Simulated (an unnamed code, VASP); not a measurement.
# Cross-check of SmS between VASP and the unnamed code

One calculation is typed for both programs; each brings its own data sets and cutoff. How far apart do they land? The cell is taken from a series of VASP runs on this material, whose earlier steps may have relaxed, scaled or displaced it; both programs get it as it stands.

Calculated with the unnamed code; plane waves, with VASP 6.6.1 beside it; band structure at r2SCAN, band structure at r2SCAN, DFT+U and band structure at LDA, DFT+U.

In doubt: warnings of the run leave room for a lower electronic state, so energies may not be the lowest and differences between runs may mislead; a part-filled 4f shell, where there is one, can sit in one of many states, so energies may not be the lowest and differences between runs may mislead; derivatives with an open 4f shell can jump between states, which bears on forces and vibrations.

## Step 1: Set-up

Symmetry: Fm-3m, No. 225, cubic system. Conventional cell: a = 5.967 Å, b = 5.967 Å, c = 5.967 Å, α = 90.00°, β = 90.00°, γ = 90.00°. Nearest to Sm lie 6 S at 2.98 Å. Nearest to S lie 6 Sm at 2.98 Å. Farther neighbours and most contacts between anions are not listed.

As a file:

```xyz
4
Lattice="0.0000 2.9835 2.9835 2.9835 0.0000 2.9835 5.9670 5.9670 0.0000" Properties=species:S:1:pos:R:3 pbc="T T T"
Sm    2.9835    2.9835    2.9835
Sm    5.9670    5.9670    2.9835
S     0.0000    0.0000    0.0000
S     2.9835    2.9835    0.0000
```

## Step 2: VASP: band structure, r2SCAN

With cell and atoms fixed, the geometry can't cause a difference; cores, projectors, grids and the points listed under the comparison can.

Lines of VASP's logs that name or quote its potential files are left out.

Input file INCAR:

```
SYSTEM = SmS
PREC = Accurate
ENCUT = 400
EDIFF = 1E-06
NELM = 150
ISMEAR = 0
SIGMA = 0.03
LREAL = .FALSE.
ALGO = Normal
METAGGA = R2SCAN
LASPH = .TRUE.
NBANDS = 38
ISPIN = 2
MAGMOM = 5 -5 0 0
LMAXMIX = 6
AMIX = 0.2
BMIX = 1E-04
AMIX_MAG = 0.8
BMIX_MAG = 1E-04
LORBIT = 11
LWAVE = .FALSE.
LCHARG = .FALSE.
KPAR = 4
```

Input file POSCAR:

```
SmS
1.0
    0.0000000000      2.9835000000      2.9835000000
    2.9835000000      0.0000000000      2.9835000000
    5.9670000000      5.9670000000      0.0000000000
Sm S
2 2
Direct
    0.5000000000      0.5000000000      0.2500000000
    0.5000000000      0.5000000000      0.7500000000
    0.0000000000      0.0000000000      0.0000000000
    0.0000000000      0.0000000000      0.5000000000
```

Input file KPOINTS:

```
Automatic mesh
0
Gamma
6 6 6
0 0 0
```

Input file KPOINTS_OPT:

```
Line mode
10
Line-mode
Reciprocal
  0.00000000   0.00000000   0.00000000 GAMMA
  0.00000000   0.50000000   0.50000000 L

  0.00000000   0.50000000   0.50000000 L
 -0.37500000   0.31250000   0.12500000 B1

 -0.31250000   0.31250000   0.50000000 B
  0.00000000   0.00000000   0.50000000 Z

  0.00000000   0.00000000   0.50000000 Z
  0.00000000   0.00000000   0.00000000 GAMMA

  0.00000000   0.00000000   0.00000000 GAMMA
 -0.34375000   0.34375000   0.00000000 X

 -0.34375000   0.31250000   0.31250000 Q
 -0.50000000   0.00000000   0.00000000 F

 -0.50000000   0.00000000   0.00000000 F
 -0.46875000   0.00000000   0.18750000 P1

 -0.46875000   0.00000000   0.18750000 P1
  0.00000000   0.00000000   0.50000000 Z

  0.00000000   0.50000000   0.50000000 L
  0.00000000   0.46875000   0.81250000 P
```

Potentials, in the order of the species: Sm and S (PBE family, release 64).

Started as:

```sh
> mpirun -np 4 vasp_std
```

Numbers of over 12 decimals in the logs are rounded to 6 here.

Log:

```text
[banner, memory and clock lines left out]
running    4 mpi-ranks, on    1 nodes
 distrk:  each k-point on    1 cores,    4 groups
 distr:  one band on    1 cores,    1 groups

 POSCAR found type information on POSCAR SmS
 POSCAR found :  2 types and       4 ions
|                                                                             |
|               ----> ADVICE to this user running VASP <----                  |
|                                                                             |
|     You enforced a specific xc type in the INCAR file but a different       |
|     [... a line on the potential file left out ...]
|     I HOPE YOU KNOW WHAT YOU ARE DOING!                                     |
|                                                                             |

 LDA part: xc-table for (None), standard interpolation
 POSCAR, INCAR and KPOINTS ok, starting setup
 FFT: planning ... GRIDC
 FFT: planning ... GRID_SOFT
 FFT: planning ... GRID
 WAVECAR not read
 entering main loop
       N       E                     dE             d eps       ncg     rms          rms(c)
DAV:   1     0.287812835817E+03    0.28781E+03   -0.13276E+04  6772   0.330E+03
DAV:   2    -0.157578972240E+02   -0.30357E+03   -0.25646E+03  6474   0.389E+02
DAV:   3    -0.916184898706E+02   -0.75861E+02   -0.72885E+02  7216   0.180E+02
DAV:   4    -0.102490800609E+03   -0.10872E+02   -0.10720E+02  9242   0.579E+01
DAV:   5    -0.104178792316E+03   -0.16880E+01   -0.16630E+01  9544   0.224E+01    0.713E+01
DAV:   6    -0.100042136543E+03    0.41367E+01   -0.67895E+01  7420   0.980E+01    0.428E+01
DAV:   7    -0.989943894105E+02    0.10477E+01   -0.53634E+00  8282   0.490E+01    0.303E+01
DAV:   8    -0.987675759153E+02    0.22681E+00   -0.15091E+00  9416   0.144E+01    0.212E+01
DAV:   9    -0.988319315365E+02   -0.64356E-01   -0.10419E+00  9600   0.960E+00    0.130E+01
DAV:  10    -0.988822494457E+02   -0.50318E-01   -0.50335E-01  8992   0.119E+01    0.653E+00
DAV:  11    -0.989384499277E+02   -0.56200E-01   -0.77921E-01  8224   0.929E+00    0.538E+00
DAV:  12    -0.989403253930E+02   -0.18755E-02   -0.10605E-01  9680   0.298E+00    0.294E+00
DAV:  13    -0.989387419599E+02    0.15834E-02   -0.26233E-02  9632   0.163E+00    0.191E+00
DAV:  14    -0.989377535973E+02    0.98836E-03   -0.64691E-03  8850   0.926E-01    0.128E+00
DAV:  15    -0.989372897251E+02    0.46387E-03   -0.22424E-03  9656   0.596E-01    0.876E-01
DAV:  16    -0.989365513457E+02    0.73838E-03   -0.57504E-03  8538   0.101E+00    0.328E-01
DAV:  17    -0.989367656648E+02   -0.21432E-03   -0.12234E-03  9672   0.232E-01    0.345E-01
DAV:  18    -0.989367670623E+02   -0.13976E-05   -0.14801E-04  9570   0.209E-01    0.271E-01
DAV:  19    -0.989367635032E+02    0.35592E-05   -0.11115E-04  8496   0.189E-01    0.134E-01
DAV:  20    -0.989367651439E+02   -0.16408E-05   -0.64713E-05  9722   0.116E-01    0.105E-01
DAV:  21    -0.989367729844E+02   -0.78405E-05   -0.33905E-05  8696   0.619E-02    0.635E-02
DAV:  22    -0.989367759500E+02   -0.29656E-05   -0.79067E-06  7458   0.151E-02    0.339E-02
DAV:  23    -0.989367770090E+02   -0.10590E-05   -0.11990E-06  5032   0.196E-02    0.231E-02
DAV:  24    -0.989367779348E+02   -0.92580E-06   -0.14044E-06  4424   0.183E-02
   1 F= -.98936778E+02 E0= -.98929925E+02  d E =-.137057E-01  mag=    -0.0000
 Start KPOINTS_OPT (optional k-point list driver)
k-point batch [1-32\90]
       N       E                     dE             ncg
DAV:   1     0.279973676078E+04   -0.22973E+05     6834
DAV:   2    -0.730108395763E+04   -0.10101E+05     6570
DAV:   3    -0.970781145548E+04   -0.24067E+04     7476
DAV:   4    -0.100117533319E+05   -0.30394E+03     9250
DAV:   5    -0.100518746227E+05   -0.40121E+02     9332
DAV:   6    -0.100588142777E+05   -0.69397E+01     9032
DAV:   7    -0.100597398767E+05   -0.92560E+00     8266
DAV:   8    -0.100599784474E+05   -0.23857E+00     8888
DAV:   9    -0.100600145994E+05   -0.36152E-01     8448
DAV:  10    -0.100600248105E+05   -0.10211E-01     8888
DAV:  11    -0.100600266174E+05   -0.18069E-02     8472
DAV:  12    -0.100600271964E+05   -0.57908E-03     8616
DAV:  13    -0.100600273273E+05   -0.13083E-03     7016
DAV:  14    -0.100600273699E+05   -0.42650E-04     6776
DAV:  15    -0.100600273805E+05   -0.10603E-04     5896
DAV:  16    -0.100600273838E+05   -0.32424E-05     5584
DAV:  17    -0.100600273849E+05   -0.11006E-05     5352
DAV:  18    -0.100600273853E+05   -0.38520E-06     5130
[...]
k-point batch [65-90\90]
       N       E                     dE             ncg
DAV:   1     0.900941719311E+04   -0.23081E+05     5522
DAV:   2     0.917468997065E+03   -0.80919E+04     5382
DAV:   3    -0.101385540109E+04   -0.19313E+04     6006
DAV:   4    -0.125185529728E+04   -0.23800E+03     7562
DAV:   5    -0.128160432626E+04   -0.29749E+02     7496
DAV:   6    -0.128701107119E+04   -0.54067E+01     7272
DAV:   7    -0.128771534287E+04   -0.70427E+00     6560
DAV:   8    -0.128785612529E+04   -0.14078E+00     7232
DAV:   9    -0.128787490878E+04   -0.18783E-01     6560
DAV:  10    -0.128788022362E+04   -0.53148E-02     7208
DAV:  11    -0.128788100299E+04   -0.77937E-03     6600
DAV:  12    -0.128788123372E+04   -0.23073E-03     6224
DAV:  13    -0.128788127662E+04   -0.42892E-04     5288
DAV:  14    -0.128788129052E+04   -0.13908E-04     5192
DAV:  15    -0.128788129346E+04   -0.29406E-05     4368
DAV:  16    -0.128788129461E+04   -0.11424E-05     4328
DAV:  17    -0.128788129498E+04   -0.37084E-06     4192
```

Parts of OUTCAR (step 2):

```text
ion  position               nearest neighbor table
   1  0.500  0.500  0.250-   3 2.98   3 2.98   4 2.98   3 2.98   4 2.98   4 2.98
   2  0.500  0.500  0.750-   4 2.98   3 2.98   4 2.98   3 2.98   4 2.98   3 2.98
   3  0.000  0.000  0.000-   2 2.98   1 2.98   2 2.98   1 2.98   2 2.98   1 2.98
   4  0.000  0.000  0.500-   1 2.98   1 2.98   2 2.98   1 2.98   2 2.98   2 2.98

  LATTYP: Found a trigonal (rhomboedric) cell.
 ALAT       =     7.3080526476
 COS(alpha) =     0.8333333333

 Subroutine GETGRP returns: Found 12 space group operations
 (whereof 12 operations were pure point group operations)

The static configuration has the point symmetry D_3d.

 Found     32 irreducible k-points:

   k-points           NKPTS =     32   k-points in BZ     NKDIM =     32   number of bands    NBANDS=     38

   dimension x,y,z NGX =    28 NGY =   28 NGZ =   56
   dimension x,y,z NGXF=    56 NGYF=   56 NGZF=  112

   ENCUT  =  400.0 eV  29.40 Ry    5.42 a.u.   6.88  6.88 13.76*2*pi/ulx,y,z

   NELECT =      44.0000    total number of electrons

 k-points in reciprocal lattice and weights: Automatic mesh
   0.00000000  0.00000000  0.00000000       0.005
   0.16666667  0.00000000  0.00000000       0.028
   0.33333333  0.00000000  0.00000000       0.028
   0.50000000  0.00000000  0.00000000       0.014
   0.16666667  0.16666667  0.00000000       0.028
   0.33333333  0.16666667  0.00000000       0.056
   0.50000000  0.16666667  0.00000000       0.056
  -0.33333333  0.16666667  0.00000000       0.056
  -0.16666667  0.16666667  0.00000000       0.028
[...]
0.00000000  0.00000000  0.50000000       0.005
   0.50000000  0.00000000  0.50000000       0.014

 average (electrostatic) potential at core
       1 -46.2627       2 -46.2627       3 -90.5259       4 -90.5259

 E-fermi :   4.7046

 spin component 1
 k-point     1 :       0.0000    0.0000    0.0000
  band No.  band energies     occupation
    ...
     17       3.2333      1.00000
     18       3.2337      1.00000
     19       3.2363      1.00000
     20       4.1854      1.00000
     21       4.2723      1.00000
     22       4.8980      0.00000
     23       4.8999      0.00000
     24       5.7625      0.00000
     25       5.8169      0.00000
     26       5.8169      0.00000
    ...

 k-point     2 :       0.1667    0.0000    0.0000
  band No.  band energies     occupation
    ...
     17       3.1454      1.00000
     18       3.2081      1.00000
     19       3.2195      1.00000
     20       4.1601      1.00000
     21       4.2634      1.00000
     22       4.7825      0.00012
     23       4.8275      0.00000
     24       5.8815      0.00000
     25       6.0768      0.00000
     26       6.3038      0.00000
    ...

 k-point     3 :       0.3333    0.0000    0.0000
  band No.  band energies     occupation
    ...
     18       3.2057      1.00000
     19       3.2124      1.00000
     20       4.1248      1.00000
     21       4.2565      1.00000
     22       4.6901      0.75236
     23       4.7310      0.10667
     24       4.8092      0.00000
     25       6.5574      0.00000
     26       7.4528      0.00000
     27       7.4723      0.00000
    ...

 k-point     4 :       0.5000    0.0000    0.0000
  band No.  band energies     occupation
    ...
     19       3.2697      1.00000
     20       3.8702      1.00000
     21       4.1120      1.00000
     22       4.3478      1.00000
     23       4.6939      0.69237
     24       4.8299      0.00000
     25       7.4945      0.00000
     26       7.9197      0.00000
     27       8.0264      0.00000
     28       8.4041      0.00000
    ...

 k-point     5 :       0.1667    0.1667    0.0000
  band No.  band energies     occupation
    ...
     17       3.1462      1.00000
     18       3.2136      1.00000
     19       3.2370      1.00000
     20       4.1631      1.00000
     21       4.2467      1.00000
     22       4.7833      0.00010
     23       4.8529      0.00000
     24       5.1817      0.00000
     25       6.5475      0.00000
     26       6.6564      0.00000
    ...

 k-point     6 :       0.3333    0.1667    0.0000
  band No.  band energies     occupation
    ...
     18       3.2125      1.00000
     19       3.2263      1.00000
     20       4.1217      1.00000
     21       4.2632      1.00000
     22       4.6992      0.59983
     23       4.7235      0.18578
     24       5.3786      0.00000
     25       5.5932      0.00000
     26       7.5966      0.00000
     27       7.8052      0.00000
    ...

  Total       -3.0425903     -3.0425903     -3.0425903      0.2134695     -0.2134695     -0.2134695
  in kB      -45.8897764    -45.8897764    -45.8897764      3.2196466     -3.2196466     -3.2196466
  external PRESSURE =     -45.8897764 kB  Pullay stress =       0.0000000 kB

  energy-cutoff  :      400.00
  volume of cell :      106.23
      direct lattice vectors                 reciprocal lattice vectors
     0.000000000  2.983500000  2.983500000    -0.167588403  0.167588403  0.167588403
     2.983500000  0.000000000  2.983500000     0.167588403 -0.167588403  0.167588403
     5.967000000  5.967000000  0.000000000     0.083794201  0.083794201 -0.083794201

 POSITION                                       TOTAL-FORCE (eV/Angst)
 -----------------------------------------------------------------------------------
      2.98350      2.98350      2.98350        -0.000000     -0.000000      0.000000
      5.96700      5.96700      2.98350         0.000000      0.000000     -0.000000
      0.00000      0.00000      0.00000         0.000000      0.000000      0.000000
      2.98350      2.98350      0.00000         0.000000      0.000000      0.000000
 -----------------------------------------------------------------------------------
    total drift:                                0.000000      0.000000      0.000000

  FREE ENERGIE OF THE ION-ELECTRON SYSTEM (eV)
  ---------------------------------------------------
  free  energy   TOTEN  =       -98.9367779348 eV

  energy  without entropy=      -98.9230722479  energy(sigma->0) =      -98.92992509

 total charge
# of ion       s       p       d       f       tot
--------------------------------------------------
    1        2.032   5.708   0.325   5.563  13.628
    2        2.032   5.708   0.325   5.563  13.628
    3        1.305   2.454   0.000   0.000   3.758
    4        1.305   2.454   0.000   0.000   3.758
--------------------------------------------------
tot          6.674  16.322   0.651  11.127  34.773

 magnetization (x)
# of ion       s       p       d       f       tot
--------------------------------------------------
    1       -0.031  -0.158   0.069   5.530   5.410
    2        0.031   0.158  -0.069  -5.530  -5.410
    3        0.000   0.000   0.000   0.000   0.000
    4        0.000   0.000   0.000   0.000   0.000
--------------------------------------------------
tot          0.000   0.000  -0.000   0.000  -0.000

[... 1 further part left out ...]
```

Without U or exact exchange, f electrons of an open shell come out too delocalised.

[end of part 1 of 3]

[Lines on the potential files, build, host, timing and source positions are cut from VASP's logs without a mark.]

[Logs are printed without paths, hosts, clocks, repeated set-up lines and the standing remarks that a program may print on its own settings, such as how far it seeks lower states.]

[Hosts, paths, dates, database ids (printed as entryN), source tags and the programs' standing remarks are cut or masked in the printed files.]
